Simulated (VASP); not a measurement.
# NbRu (P4/mmm) in VASP: single point with r2SCAN

Aim: the single point of NbRu with r2SCAN.

Program: VASP 6.6.1. These are calculated values, not measurements. Logs are shortened: lines on timing, memory, paths and dates and some standing lists are left out, and cuts for length are marked.

## (1) Starting point

The structure is tetragonal, space group P4/mmm (No. 123). Conventional cell: a = 3.000 Å, b = 3.000 Å, c = 3.380 Å, α = 90.00°, β = 90.00°, γ = 90.00°. Nb (site symmetry 4/mmm) has 8 Ru at 2.71 Å and 4 Nb at 3.00 Å as nearest neighbours. Ru (site symmetry 4/mmm) has 8 Nb at 2.71 Å and 4 Ru at 3.00 Å as nearest neighbours.

## (2) Single point, r2SCAN

POSCAR reads:

```
NbRu
1.0
    3.0000000000      0.0000000000      0.0000000000
    0.0000000000      3.0000000000      0.0000000000
    0.0000000000      0.0000000000      3.3800000000
Nb Ru
1 1
Direct
    0.0000000000      0.0000000000      0.0000000000
    0.5000000000      0.5000000000      0.5000000000
```

INCAR.step1 reads:

```
SYSTEM = NbRu
PREC = Accurate ; ENCUT = 520
ISMEAR = 0 ; SIGMA = 0.15
LREAL = .FALSE. ; LASPH = .TRUE.
NELM = 100 ; NBANDS = 20
GGA = PE ; ALGO = Normal
EDIFF = 1E-4 ; LWAVE = .TRUE.
LCHARG = .FALSE.
```

INCAR.step2 reads:

```
SYSTEM = NbRu
PREC = Accurate ; ENCUT = 520
EDIFF = 1E-7 ; ISMEAR = 0
SIGMA = 0.15 ; LREAL = .FALSE.
LASPH = .TRUE. ; NELM = 100
ALGO = Normal ; ISIF = 2
LWAVE = .FALSE. ; LCHARG = .FALSE.
METAGGA = R2SCAN ; LMIXTAU = .TRUE.
NBANDS = 20 ; ISTART = 1
```

KPOINTS reads:

```
Automatic mesh
0
G
  16 16 14
  0 0 0
```

Potentials or basis: VASP PAW PBE potentials, release 64 (Nb_sv, Ru_pv).

Started as:

```
$ cat potpaw_PBE.64/Nb_sv/POTCAR potpaw_PBE.64/Ru_pv/POTCAR > POTCAR
$ cp INCAR.step1 INCAR
$ mpirun -np 1 vasp_std > vasp.out
$ cp INCAR.step2 INCAR
$ mpirun -np 1 vasp_std > vasp.out
```

OUTCAR:

```text
SYSTEM = NbRu
   PREC = Accurate
   ENCUT = 520
   EDIFF = 1E-7
   ISMEAR = 0
   LREAL = .FALSE.
   LASPH = .TRUE.
   NELM = 100
   ISIF = 2
   METAGGA = R2SCAN
   ISTART = 1

 ion  position               nearest neighbor table
   1  0.000  0.000  0.000-   2 2.71   2 2.71   2 2.71   2 2.71   2 2.71   2 2.71   2 2.71   2 2.71

   2  0.500  0.500  0.500-   1 2.71   1 2.71   1 2.71   1 2.71   1 2.71   1 2.71   1 2.71   1 2.71

  LATTYP: Found a simple tetragonal cell.
 ALAT       =     3.0000000000
 C/A-ratio  =     1.1266666667

  Lattice vectors:

 A1 = (   3.0000000000,   0.0000000000,   0.0000000000)
 A2 = (   0.0000000000,   3.0000000000,   0.0000000000)
 A3 = (   0.0000000000,   0.0000000000,   3.3800000000)

Analysis of symmetry for initial positions (statically):
=====================================================================
 Subroutine PRICEL returns:
 Original cell was already a primitive cell.

 Routine SETGRP: Setting up the symmetry group for a
 simple tetragonal supercell.

 Subroutine GETGRP returns: Found 16 space group operations
 (whereof 16 operations were pure point group operations)
 out of a pool of 16 trial point group operations.

The static configuration has the point symmetry D_4h.

Analysis of symmetry for dynamics (positions and initial velocities):
=====================================================================
 Subroutine PRICEL returns:
 Original cell was already a primitive cell.

 Routine SETGRP: Setting up the symmetry group for a
 simple tetragonal supercell.

 Subroutine GETGRP returns: Found 16 space group operations
 (whereof 16 operations were pure point group operations)
 out of a pool of 16 trial point group operations.

The dynamic configuration has the point symmetry D_4h.

 Subroutine INISYM returns: Found 16 space group operations
 (whereof 16 operations are pure point group operations),
 and found     1 'primitive' translations

----------------------------------------------------------------------------------------

                                     Primitive cell

  volume of cell :      30.4200

  direct lattice vectors                    reciprocal lattice vectors
     3.000000000  0.000000000  0.000000000     0.333333333  0.000000000  0.000000000
     0.000000000  3.000000000  0.000000000     0.000000000  0.333333333  0.000000000
     0.000000000  0.000000000  3.380000000     0.000000000  0.000000000  0.295857988

  length of vectors
     3.000000000  3.000000000  3.380000000     0.333333333  0.333333333  0.295857988

  position of ions in fractional coordinates (direct lattice)
     0.000000000  0.000000000  0.000000000
     0.500000000  0.500000000  0.500000000

  ion indices of the primitive-cell ions
   primitive index   ion index
                 1           1
                 2           2

----------------------------------------------------------------------------------------

 KPOINTS: Automatic mesh

Automatic generation of k-mesh.
 Grid dimensions read from file:
 generate k-points for:   16   16   14

 Generating k-lattice:

  Cartesian coordinates                     Fractional coordinates (reciprocal lattice)
     0.020833333  0.000000000  0.000000000     0.062500000  0.000000000  0.000000000
     0.000000000  0.020833333  0.000000000     0.000000000  0.062500000  0.000000000
     0.000000000  0.000000000  0.021132713     0.000000000  0.000000000  0.071428571

  Length of vectors
     0.020833333  0.020833333  0.021132713

  Shift w.r.t. Gamma in fractional coordinates (k-lattice)
     0.000000000  0.000000000  0.000000000

 Subroutine IBZKPT returns following result:
 ===========================================

 Found    360 irreducible k-points:

 Following reciprocal coordinates:
            Coordinates               Weight
  0.000000  0.000000  0.000000      1.000000
  0.062500  0.000000  0.000000      4.000000
  0.125000  0.000000  0.000000      4.000000
  0.187500  0.000000  0.000000      4.000000
  0.250000  0.000000  0.000000      4.000000
  0.312500  0.000000  0.000000      4.000000
[... 16 lines left out ...]
  0.437500  0.125000  0.000000      8.000000
  0.500000  0.125000  0.000000      4.000000
 [... further k-points ...]
   k-points           NKPTS =    360   k-points in BZ     NKDIM =    360   number of bands    NBANDS=     20
   number of dos      NEDOS =    301   number of ions     NIONS =      2
   total plane-waves  NPLWV =  16128
   dimension x,y,z NGX =    24 NGY =   24 NGZ =   28
   dimension x,y,z NGXF=    48 NGYF=   48 NGZF=   56
   ions per type =               1   1
   NGX,Y,Z   is equivalent  to a cutoff of  13.30, 13.30, 13.77 a.u.
   NGXF,Y,Z  is equivalent  to a cutoff of  26.60, 26.60, 27.54 a.u.
 SYSTEM =  NbRu
   PREC   = accura    normal or accurate (medium, high low for compatibility)
   ISTART =      1    job   : 0-new  1-cont  2-samecut
   ICHARG =      0    charge: 1-file 2-atom 10-const
   ISPIN  =      1    spin polarized calculation?
   LNONCOLLINEAR =      F non collinear calculations
   LSORBIT =      F    spin-orbit coupling
   LASPH  =      T    aspherical Exc in radial PAW
   ENCUT  =  520.0 eV  38.22 Ry    6.18 a.u.   5.58  5.58  6.28*2*pi/ulx,y,z
   NELM   =    100;   NELMIN=  2; NELMDL=  0     # of ELM steps
   EDIFF  = 0.1E-06   stopping-criterion for ELM
   LREAL  =      F    real-space projection
   EDIFFG = 0.1E-05   stopping-criterion for IOM
   NSW    =      0    number of steps for IOM
   IBRION =     -1    ionic relax: 0-MD 1-quasi-New 2-CG
   NFREE  =      0    steps in history (QN), initial steepest desc. (CG)
   ISIF   =      2    stress and relaxation
   ISYM   =      2    0-nonsym 1-usesym 2-fastsym
   POTIM  = 0.5000    time-step for ionic-motion
   TEBEG  =    0.0;   TEEND  =   0.0 temperature during run
   PSTRESS=    0.0 pullay stress
   NELECT =      27.0000    total number of electrons
   NUPDOWN=      -1.0000    fix difference up-down
   EMIN   =  10.00;   EMAX   =-10.00  energy-range for DOS
   EFERMI =   0.00;   METHOD = LEGACY
   ISMEAR =     0;   SIGMA  =   0.15  broadening in eV -4-tet -1-fermi 0-gaus
   EFERMI_NEDOS =   21; number of points for ismear=-14 and -15
   IALGO  =     38    algorithm
   IMIX   =      4    mixing-type and parameters
     AMIX     =   0.40;   BMIX     =  1.00
     AMIX_MAG =   1.60;   BMIX_MAG =  1.00
  volume/ion in A,a.u.               =      15.21       102.64
  Fermi-wavevector in a.u.,A,eV,Ry     =   1.573293  2.973093 33.677844  2.475252
  Thomas-Fermi vector in A             =   2.674599
   LORBIT       =      0    0 simple, 1 ext, 2 COOP (PROOUT), +10 PAW based schemes
   METAGGA = R2SCAN    functional components
   LHFCALC =     F    Hartree Fock is set to
   AEXX    =    0.0000 exact exchange contribution
   IVDW    =     0    specifies the selected vdW correction
   LEPSILON=     F    determine dielectric tensor
   LRPA    =     F    only Hartree local field effects (RPA)
 non-spin polarized calculation
 Gauss-broadening in eV      SIGMA  =   0.15
  energy-cutoff  :      520.00
  volume of cell :       30.42
 maximum number of plane-waves:       836
 NGX is ok and might be reduce to    24
   NGX = 11   NGY = 11   NGZ = 13

 number of electron      27.0000001 magnetization

 Free energy of the ion-electron system (eV)
  ---------------------------------------------------
  ext. energy  EPLUGINS =         0.00000000
  ---------------------------------------------------
  free energy    TOTEN  =       -50.71661906 eV

  energy without entropy =      -50.69305140  energy(sigma->0) =      -50.70483523

 E-fermi :  13.0248     XC(G=0): -14.6431

 val. band max:       13.0145321959   @ k =   0.3125   0.0625   0.2857
 cond. band min:      13.0319492023   @ k =   0.3750   0.0625   0.2857
 fundamental gap:      0.0174170064
 Fermi energy:        13.0247970084

 k-point     1 :       0.0000    0.0000    0.0000
  band No.  band energies     occupation
      1     -44.1985      2.00000
      2     -31.2873      2.00000
      3     -31.1891      2.00000
      4     -31.1891      2.00000
      5     -19.4225      2.00000
      6     -19.2187      2.00000
[... 12 lines left out ...]
     19      20.2599      0.00000
     20      21.8456      0.00000

 k-point     2 :       0.0625    0.0000    0.0000
  band No.  band energies     occupation
      1     -44.1962      2.00000
      2     -31.2860      2.00000
      3     -31.1964      2.00000
      4     -31.1881      2.00000
      5     -19.4220      2.00000
      6     -19.2467      2.00000
[... 12 lines left out ...]
     19      20.8210      0.00000
     20      21.8456      0.00000

 k-point     3 :       0.1250    0.0000    0.0000
  band No.  band energies     occupation
      1     -44.1896      2.00000
      2     -31.2822      2.00000
      3     -31.2174      2.00000
      4     -31.1853      2.00000
      5     -19.4206      2.00000
      6     -19.3258      2.00000
[... 12 lines left out ...]
     19      22.0189      0.00000
     20      22.3662      0.00000

 k-point     4 :       0.1875    0.0000    0.0000
  band No.  band energies     occupation
      1     -44.1797      2.00000
      2     -31.2766      2.00000
      3     -31.2486      2.00000
      4     -31.1811      2.00000
      5     -19.4427      2.00000
      6     -19.4184      2.00000
[... 12 lines left out ...]
     19      21.4920      0.00000
     20      21.8474      0.00000

 k-point     5 :       0.2500    0.0000    0.0000
  band No.  band energies     occupation
      1     -44.1681      2.00000
      2     -31.2853      2.00000
      3     -31.2699      2.00000
      4     -31.1761      2.00000
      5     -19.5782      2.00000
      6     -19.4159      2.00000
[... 12 lines left out ...]
     19      20.4623      0.00000
     20      21.8462      0.00000

 k-point     6 :       0.3125    0.0000    0.0000
  band No.  band energies     occupation
      1     -44.1564      2.00000
      2     -31.3217      2.00000
      3     -31.2633      2.00000
      4     -31.1712      2.00000
      5     -19.7113      2.00000
      6     -19.4133      2.00000
[... 12 lines left out ...]
     19      19.5946      0.00000
     20      21.8460      0.00000

 k-point     7 :       0.3750    0.0000    0.0000
  band No.  band energies     occupation
      1     -44.1465      2.00000
      2     -31.3523      2.00000
      3     -31.2576      2.00000
      4     -31.1670      2.00000
      5     -19.8223      2.00000
      6     -19.4112      2.00000
[... 12 lines left out ...]
     19      19.0583      0.00000
     20      21.8460      0.00000
[... 277 lines left out ...]
 k-point    20 :       0.2500    0.1250    0.0000
  band No.  band energies     occupation
      1     -44.1585      2.00000
      2     -31.2845      2.00000
      3     -31.2657      2.00000
      4     -31.2066      2.00000
      5     -19.5660      2.00000
      6     -19.4088      2.00000
[... 12 lines left out ...]
     19      21.2497      0.00000
     20      21.8466      0.00000

 k-point    21 :       0.3125    0.1250    0.0000
  band No.  band energies     occupation
      1     -44.1465      2.00000
      2     -31.3216      2.00000
      3     -31.2594      2.00000
      4     -31.2029      2.00000
      5     -19.6951      2.00000
      6     -19.4044      2.00000
[... 12 lines left out ...]
     19      20.2020      0.00000
     20      21.8460      0.00000

 k-point    22 :       0.3750    0.1250    0.0000
  band No.  band energies     occupation
      1     -44.1363      2.00000
      2     -31.3530      2.00000
      3     -31.2540      2.00000
      4     -31.1997      2.00000
      5     -19.8030      2.00000
      6     -19.4006      2.00000
[... 12 lines left out ...]
     19      19.4049      0.00000
     20      21.8459      0.00000

 k-point    23 :       0.4375    0.1250    0.0000
  band No.  band energies     occupation
      1     -44.1295      2.00000
      2     -31.3738      2.00000
      3     -31.2504      2.00000
      4     -31.1976      2.00000
      5     -19.8743      2.00000
      6     -19.3981      2.00000
[... 12 lines left out ...]
     19      18.9787      0.00000
     20      21.8458      0.00000

 k-point    24 :       0.5000    0.1250    0.0000
  band No.  band energies     occupation
      1     -44.1271      2.00000
      2     -31.3811      2.00000
      3     -31.2491      2.00000
      4     -31.1968      2.00000
      5     -19.8992      2.00000
      6     -19.3972      2.00000
[... 12 lines left out ...]
     19      18.8691      0.00000
     20      21.8458      0.00000

 [... further k-points ...]

------------------------ aborting loop because EDIFF is reached ----------------------------------------

  FORCE on cell =-STRESS in cart. coord.  units (eV):
  Direction    XX          YY          ZZ          XY          YZ          ZX
  --------------------------------------------------------------------------------------
  -------------------------------------------------------------------------------------
  Total        2.0667716      2.0667716      1.7188865      0.0000000      0.0000000     -0.0000000
  in kB      108.8538661    108.8538661     90.5312604      0.0000000      0.0000000     -0.0000000
  external PRESSURE =     102.7463309 kB  Pullay stress =       0.0000000 kB

 VOLUME and BASIS-vectors are now :
 -----------------------------------------------------------------------------
  energy-cutoff  :      520.00
  volume of cell :       30.42
      direct lattice vectors                 reciprocal lattice vectors
     3.000000000  0.000000000  0.000000000     0.333333333  0.000000000  0.000000000
     0.000000000  3.000000000  0.000000000     0.000000000  0.333333333  0.000000000
     0.000000000  0.000000000  3.380000000     0.000000000  0.000000000  0.295857988

 POSITION                                       TOTAL-FORCE (eV/Angst)
 -----------------------------------------------------------------------------------
      0.00000      0.00000      0.00000         0.000000      0.000000      0.000000
      1.50000      1.50000      1.69000         0.000000      0.000000      0.000000
 -----------------------------------------------------------------------------------
    total drift:                                0.000000      0.000000     -0.000000

  FREE ENERGIE OF THE ION-ELECTRON SYSTEM (eV)
  ---------------------------------------------------
  free  energy   TOTEN  =       -50.7166190558 eV

  energy  without entropy=      -50.6930514021  energy(sigma->0) =      -50.70483523
```

Run time: 21 min. Hardware: 1 thread of AMD EPYC 7R43 (Zen 3), shared host; peak memory 0.29 GiB.

What came out:

* Free energy: -50.7166 eV
* Pressure: 10.3 GPa
* Band gap on the k mesh: none (metal or under the smearing width)

Caveat: the PAW data sets were made with another functional, which shifts forces and pressure a little.
